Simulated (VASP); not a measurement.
# CdAu (P-6m2) in VASP: notebook

The runs below take CdAu through single point, relaxation of cell and atoms, with PBEsol.

Everything below comes from runs of VASP 6.6.1. Logs are shortened: lines on timing, memory, paths and dates and some standing lists are left out, and cuts for length are marked.

## 1. The cell of the first run

It takes space group P-6m2 (No. 187, hexagonal). The conventional cell has a = 3.054 Å, b = 3.054 Å, c = 4.544 Å, α = 90.00°, β = 90.00°, γ = 120.00°. Cd (site symmetry -6m2) has 6 Au at 2.88 Å and 6 Cd at 3.05 Å within 3.8 Å. Au (site symmetry -6m2) has 6 Cd at 2.88 Å and 6 Au at 3.05 Å within 3.8 Å.

## 2. Single point, PBEsol

Contents of INCAR:

```
SYSTEM = CdAu
PREC = Accurate
ENCUT = 520
EDIFF = 1E-7
ISMEAR = -1
SIGMA = 0.05
LREAL = .False.
LASPH = .True.
NELM = 60
ALGO = Normal
ISIF = 2
LWAVE = .False.
LCHARG = .True.
GGA = PS
LELF = .True.
LVHAR = .True.
NBANDS = 18
```

Contents of KPOINTS:

```
Automatic mesh
0
Gamma
  10 10 6
  0 0 0
```

Contents of POSCAR:

```
CdAu
1.0
    3.0538676985      0.0000000000      0.0000000000
   -1.5269338493      2.6447270067      0.0000000000
    0.0000000000      0.0000000000      4.5441229551
Cd Au
1 1
Direct
    0.0000000000      0.0000000000      0.0000000000
    0.3333333333      0.6666666667      0.5000000000
```

Potentials or basis: VASP PAW PBE potentials, release 64 (Cd, Au).

Run with:

```console
$ cat potpaw_PBE.64/Cd/POTCAR potpaw_PBE.64/Au/POTCAR > POTCAR
$ mpirun -np 1 vasp_std > vasp.out
```

OUTCAR:

```text
SYSTEM = CdAu
   PREC = Accurate
   ENCUT = 520
   EDIFF = 1E-7
   ISMEAR = -1
   LREAL = .False.
   LASPH = .True.
   NELM = 60
   ISIF = 2
   GGA = PS

 ion  position               nearest neighbor table
   1  0.000  0.000  0.000-   2 2.88   2 2.88   2 2.88   2 2.88   2 2.88   2 2.88
   2  0.333  0.667  0.500-   1 2.88   1 2.88   1 2.88   1 2.88   1 2.88   1 2.88

  LATTYP: Found a hexagonal cell.
 ALAT       =     3.0538676985
 C/A-ratio  =     1.4879894625

  Lattice vectors:

 A1 = (   3.0538676985,   0.0000000000,   0.0000000000)
 A2 = (  -1.5269338493,   2.6447270067,   0.0000000000)
 A3 = (   0.0000000000,   0.0000000000,   4.5441229551)

Analysis of symmetry for initial positions (statically):
=====================================================================
 Subroutine PRICEL returns:
 Original cell was already a primitive cell.

 Routine SETGRP: Setting up the symmetry group for a
 hexagonal supercell.

 Subroutine GETGRP returns: Found 12 space group operations
 (whereof 12 operations were pure point group operations)
 out of a pool of 24 trial point group operations.

The static configuration has the point symmetry D_3h.

Analysis of symmetry for dynamics (positions and initial velocities):
=====================================================================
 Subroutine PRICEL returns:
 Original cell was already a primitive cell.

 Routine SETGRP: Setting up the symmetry group for a
 hexagonal supercell.

 Subroutine GETGRP returns: Found 12 space group operations
 (whereof 12 operations were pure point group operations)
 out of a pool of 24 trial point group operations.

The dynamic configuration has the point symmetry D_3h.

 Subroutine INISYM returns: Found 12 space group operations
 (whereof 12 operations are pure point group operations),
 and found     1 'primitive' translations

----------------------------------------------------------------------------------------

                                     Primitive cell

  volume of cell :      36.7013

  direct lattice vectors                    reciprocal lattice vectors
     3.053867698  0.000000000  0.000000000     0.327453609  0.189055429  0.000000000
    -1.526933849  2.644727007  0.000000000     0.000000000  0.378110859  0.000000000
     0.000000000  0.000000000  4.544122955     0.000000000  0.000000000  0.220064468

  length of vectors
     3.053867698  3.053867699  4.544122955     0.378110859  0.378110859  0.220064468

  position of ions in fractional coordinates (direct lattice)
     0.000000000  0.000000000  0.000000000
     0.333333333  0.666666667  0.500000000

  ion indices of the primitive-cell ions
   primitive index   ion index
                 1           1
                 2           2

----------------------------------------------------------------------------------------

 KPOINTS: Automatic mesh

Automatic generation of k-mesh.
 Grid dimensions read from file:
 generate k-points for:   10   10    6

 Generating k-lattice:

  Cartesian coordinates                     Fractional coordinates (reciprocal lattice)
     0.032745361  0.018905543  0.000000000     0.100000000  0.000000000  0.000000000
     0.000000000  0.037811086  0.000000000     0.000000000  0.100000000  0.000000000
     0.000000000  0.000000000  0.036677411     0.000000000  0.000000000  0.166666667

  Length of vectors
     0.037811086  0.037811086  0.036677411

  Shift w.r.t. Gamma in fractional coordinates (k-lattice)
     0.000000000  0.000000000  0.000000000

 Subroutine IBZKPT returns following result:
 ===========================================

 Found     56 irreducible k-points:

 Following reciprocal coordinates:
            Coordinates               Weight
  0.000000  0.000000  0.000000      1.000000
  0.100000  0.000000  0.000000      6.000000
  0.200000  0.000000  0.000000      6.000000
  0.300000 -0.000000  0.000000      6.000000
  0.400000  0.000000  0.000000      6.000000
  0.500000  0.000000  0.000000      3.000000
[... 16 lines left out ...]
  0.300000  0.100000  0.166667     24.000000
  0.400000  0.100000  0.166667     24.000000
 [... further k-points ...]
   k-points           NKPTS =     56   k-points in BZ     NKDIM =     56   number of bands    NBANDS=     18
   number of dos      NEDOS =    301   number of ions     NIONS =      2
   total plane-waves  NPLWV =  20736
   dimension x,y,z NGX =    24 NGY =   24 NGZ =   36
   dimension x,y,z NGXF=    48 NGYF=   48 NGZF=   72
   ions per type =               1   1
   NGX,Y,Z   is equivalent  to a cutoff of  13.07, 13.07, 13.17 a.u.
   NGXF,Y,Z  is equivalent  to a cutoff of  26.13, 26.13, 26.34 a.u.
 SYSTEM =  CdAu
   PREC   = accura    normal or accurate (medium, high low for compatibility)
   ISTART =      0    job   : 0-new  1-cont  2-samecut
   ICHARG =      2    charge: 1-file 2-atom 10-const
   ISPIN  =      1    spin polarized calculation?
   LNONCOLLINEAR =      F non collinear calculations
   LSORBIT =      F    spin-orbit coupling
   LASPH  =      T    aspherical Exc in radial PAW
   ENCUT  =  520.0 eV  38.22 Ry    6.18 a.u.   5.68  5.68  8.45*2*pi/ulx,y,z
   NELM   =     60;   NELMIN=  2; NELMDL= -5     # of ELM steps
   EDIFF  = 0.1E-06   stopping-criterion for ELM
   LREAL  =      F    real-space projection
   EDIFFG = 0.1E-05   stopping-criterion for IOM
   NSW    =      0    number of steps for IOM
   IBRION =     -1    ionic relax: 0-MD 1-quasi-New 2-CG
   NFREE  =      0    steps in history (QN), initial steepest desc. (CG)
   ISIF   =      2    stress and relaxation
   ISYM   =      2    0-nonsym 1-usesym 2-fastsym
   POTIM  = 0.5000    time-step for ionic-motion
   TEBEG  =    0.0;   TEEND  =   0.0 temperature during run
   PSTRESS=    0.0 pullay stress
   NELECT =      23.0000    total number of electrons
   NUPDOWN=      -1.0000    fix difference up-down
   EMIN   =  10.00;   EMAX   =-10.00  energy-range for DOS
   EFERMI =   0.00;   METHOD = LEGACY
   ISMEAR =    -1;   SIGMA  =   0.05  broadening in eV -4-tet -1-fermi 0-gaus
   EFERMI_NEDOS =   21; number of points for ismear=-14 and -15
   IALGO  =     38    algorithm
   IMIX   =      4    mixing-type and parameters
     AMIX     =   0.40;   BMIX     =  1.00
     AMIX_MAG =   1.60;   BMIX_MAG =  1.00
  volume/ion in A,a.u.               =      18.35       123.84
  Fermi-wavevector in a.u.,A,eV,Ry     =   1.400954  2.647418 26.703757  1.962671
  Thomas-Fermi vector in A             =   2.523863
   LORBIT       =      0    0 simple, 1 ext, 2 COOP (PROOUT), +10 PAW based schemes
   GGA     = PS    functional components
   LHFCALC =     F    Hartree Fock is set to
   AEXX    =    0.0000 exact exchange contribution
   IVDW    =     0    specifies the selected vdW correction
   LEPSILON=     F    determine dielectric tensor
   LRPA    =     F    only Hartree local field effects (RPA)
 non-spin polarized calculation
  energy-cutoff  :      520.00
  volume of cell :       36.70
 maximum number of plane-waves:      1002
 NGX is ok and might be reduce to    24
   NGX = 11   NGY = 11   NGZ = 17

 number of electron      23.0000001 magnetization

 Free energy of the ion-electron system (eV)
  ---------------------------------------------------
  ext. energy  EPLUGINS =         0.00000000
  ---------------------------------------------------
  free energy    TOTEN  =        -5.35074158 eV

  energy without entropy =       -5.34463000  energy(sigma->0) =       -5.34768579

 E-fermi :   6.0205     XC(G=0): -12.2731

 val. band max:        6.0005836543   @ k =   0.2000   0.1000   0.1667
 cond. band min:       6.0805650288   @ k =   0.4000   0.1000   0.3333
 fundamental gap:      0.0799813745
 Fermi energy:         6.0205213553

 k-point     1 :       0.0000    0.0000    0.0000
  band No.  band energies     occupation
      1      -3.6356      2.00000
      2      -3.4879      2.00000
      3      -2.9636      2.00000
      4      -2.9636      2.00000
      5      -2.4700      2.00000
      6      -2.4700      2.00000
[... 10 lines left out ...]
     17      21.9758      0.00000
     18      22.8325      0.00000

 k-point     2 :       0.1000    0.0000    0.0000
  band No.  band energies     occupation
      1      -3.4331      2.00000
      2      -3.3836      2.00000
      3      -2.9859      2.00000
      4      -2.8830      2.00000
      5      -2.5503      2.00000
      6      -2.4948      2.00000
[... 10 lines left out ...]
     17      22.4729      0.00000
     18      23.1825      0.00000

 k-point     3 :       0.2000    0.0000    0.0000
  band No.  band energies     occupation
      1      -3.3317      2.00000
      2      -3.1572      2.00000
      3      -2.7567      2.00000
      4      -2.6657      2.00000
      5      -2.5592      2.00000
      6      -2.5003      2.00000
[... 10 lines left out ...]
     17      20.9545      0.00000
     18      21.6888      0.00000

 k-point     4 :       0.3000   -0.0000    0.0000
  band No.  band energies     occupation
      1      -3.4765      2.00000
      2      -3.0036      2.00000
      3      -2.9679      2.00000
      4      -2.6376      2.00000
      5      -2.3834      2.00000
      6      -1.3485      2.00000
[... 10 lines left out ...]
     17      18.7022      0.00000
     18      19.8051      0.00000

 k-point     5 :       0.4000    0.0000    0.0000
  band No.  band energies     occupation
      1      -3.6215      2.00000
      2      -3.1960      2.00000
      3      -2.8198      2.00000
      4      -2.7001      2.00000
      5      -2.1424      2.00000
      6      -0.2315      2.00000
[... 10 lines left out ...]
     17      16.6534      0.00000
     18      19.8365      0.00000

 k-point     6 :       0.5000    0.0000    0.0000
  band No.  band energies     occupation
      1      -3.6773      2.00000
      2      -3.2677      2.00000
      3      -2.7684      2.00000
      4      -2.7238      2.00000
      5      -2.0470      2.00000
      6       0.0762      2.00000
[... 10 lines left out ...]
     17      15.5525      0.00000
     18      19.8535      0.00000

 k-point     7 :       0.1000    0.1000    0.0000
  band No.  band energies     occupation
      1      -3.3037      2.00000
      2      -3.1397      2.00000
      3      -2.9605      2.00000
      4      -2.6880      2.00000
      5      -2.5820      2.00000
      6      -2.5454      2.00000
[... 10 lines left out ...]
     17      21.7065      0.00000
     18      22.6996      0.00000

 k-point     8 :       0.2000    0.1000    0.0000
  band No.  band energies     occupation
      1      -3.3027      2.00000
      2      -3.0728      2.00000
      3      -2.9033      2.00000
      4      -2.6454      2.00000
      5      -2.6294      2.00000
      6      -1.6926      2.00000
[... 10 lines left out ...]
     17      20.0583      0.00000
     18      21.3736      0.00000
[... 229 lines left out ...]
     17      18.1150      0.00000
     18      19.3337      0.00000

 k-point    20 :       0.5000    0.0000    0.1667
  band No.  band energies     occupation
      1      -3.6628      2.00000
      2      -3.3412      2.00000
      3      -2.7171      2.00000
      4      -2.6898      2.00000
      5      -2.0480      2.00000
      6       0.0585      2.00000
[... 10 lines left out ...]
     17      16.5794      0.00000
     18      19.1990      0.00000

 k-point    21 :       0.1000    0.1000    0.1667
  band No.  band energies     occupation
      1      -3.2657      2.00000
      2      -3.1006      2.00000
      3      -2.9658      2.00000
      4      -2.7050      2.00000
      5      -2.5488      2.00000
      6      -2.3666      2.00000
[... 10 lines left out ...]
     17      20.7079      0.00000
     18      21.4653      0.00000

 k-point    22 :       0.2000    0.1000    0.1667
  band No.  band energies     occupation
      1      -3.2904      2.00000
      2      -3.0757      2.00000
      3      -2.9533      2.00000
      4      -2.6287      2.00000
      5      -2.5745      2.00000
      6      -1.4678      2.00000
[... 10 lines left out ...]
     17      19.6529      0.00000
     18      21.3935      0.00000

 k-point    23 :       0.3000    0.1000    0.1667
  band No.  band energies     occupation
      1      -3.4547      2.00000
      2      -3.1865      2.00000
      3      -2.8322      2.00000
      4      -2.6906      2.00000
      5      -2.3558      2.00000
      6      -0.3076      2.00000
[... 10 lines left out ...]
     17      18.6089      0.00000
     18      19.7932      0.00000

 k-point    24 :       0.4000    0.1000    0.1667
  band No.  band energies     occupation
      1      -3.5571      2.00000
      2      -3.2960      2.00000
      3      -2.7498      2.00000
      4      -2.7185      2.00000
      5      -2.1977      2.00000
      6       0.2345      2.00000
[... 10 lines left out ...]
     17      17.2130      0.00000
     18      18.3459      0.00000

 [... further k-points ...]

------------------------ aborting loop because EDIFF is reached ----------------------------------------

  FORCE on cell =-STRESS in cart. coord.  units (eV):
  Direction    XX          YY          ZZ          XY          YZ          ZX
  --------------------------------------------------------------------------------------
  -------------------------------------------------------------------------------------
  Total        0.0820600      0.0820600      0.1546299     -0.0000000      0.0000000      0.0000000
  in kB        3.5822921      3.5822921      6.7502987     -0.0000000      0.0000000      0.0000000
  external PRESSURE =       4.6382943 kB  Pullay stress =       0.0000000 kB

 VOLUME and BASIS-vectors are now :
 -----------------------------------------------------------------------------
  energy-cutoff  :      520.00
  volume of cell :       36.70
      direct lattice vectors                 reciprocal lattice vectors
     3.053867698  0.000000000  0.000000000     0.327453609  0.189055429  0.000000000
    -1.526933849  2.644727007  0.000000000     0.000000000  0.378110859  0.000000000
     0.000000000  0.000000000  4.544122955     0.000000000  0.000000000  0.220064468

 POSITION                                       TOTAL-FORCE (eV/Angst)
 -----------------------------------------------------------------------------------
      0.00000      0.00000      0.00000         0.000000     -0.000000      0.000000
     -0.00000      1.76315      2.27206        -0.000000      0.000000      0.000000
 -----------------------------------------------------------------------------------
    total drift:                                0.000000     -0.000000     -0.000000

  FREE ENERGIE OF THE ION-ELECTRON SYSTEM (eV)
  ---------------------------------------------------
  free  energy   TOTEN  =        -5.3507415797 eV

  energy  without entropy=       -5.3446299967  energy(sigma->0) =       -5.34768579
```

Run time: 26 s. Hardware: 1 thread of Intel Xeon 8259CL, shared host; peak memory 0.18 GiB.

What came out:

* Free energy: -5.3507 eV
* Pressure: 0.5 GPa
* Band gap on the k mesh: zero (an odd number of electrons rules out a gap without spin polarisation)

Stress tensor (GPa, compression positive):
```
0.36 0.00 0.00
0.00 0.36 0.00
0.00 0.00 0.68
```

Levels at points of the mesh, in eV from the Fermi level:
```csv
k point,band 8,band 9,band 10,band 11,band 12,band 13,band 14,band 15,band 16,band 17
"(0.00, 0.00, 0.00)",-4.38,-4.38,-3.37,-3.37,-1.18,2.23,13.41,14.13,14.13,15.96
"(0.50, 0.00, 0.00)",-4.82,-3.48,-2.46,-2.25,-0.34,5.28,5.57,6.76,7.46,9.53
"(0.00, 0.00, 0.50)",-4.83,-4.25,-4.25,-3.41,-3.41,10.42,11.56,13.56,14.01,14.64
"(0.50, 0.00, 0.50)",-3.92,-3.65,-2.45,-1.48,-0.47,1.69,2.14,10.58,11.08,12.45
```

Caveat: the PAW data sets were made with another functional, which shifts forces and pressure a little; spin-orbit coupling is left out, which moves the levels of the heavy elements.

(Part 1 of 2 ends here.)
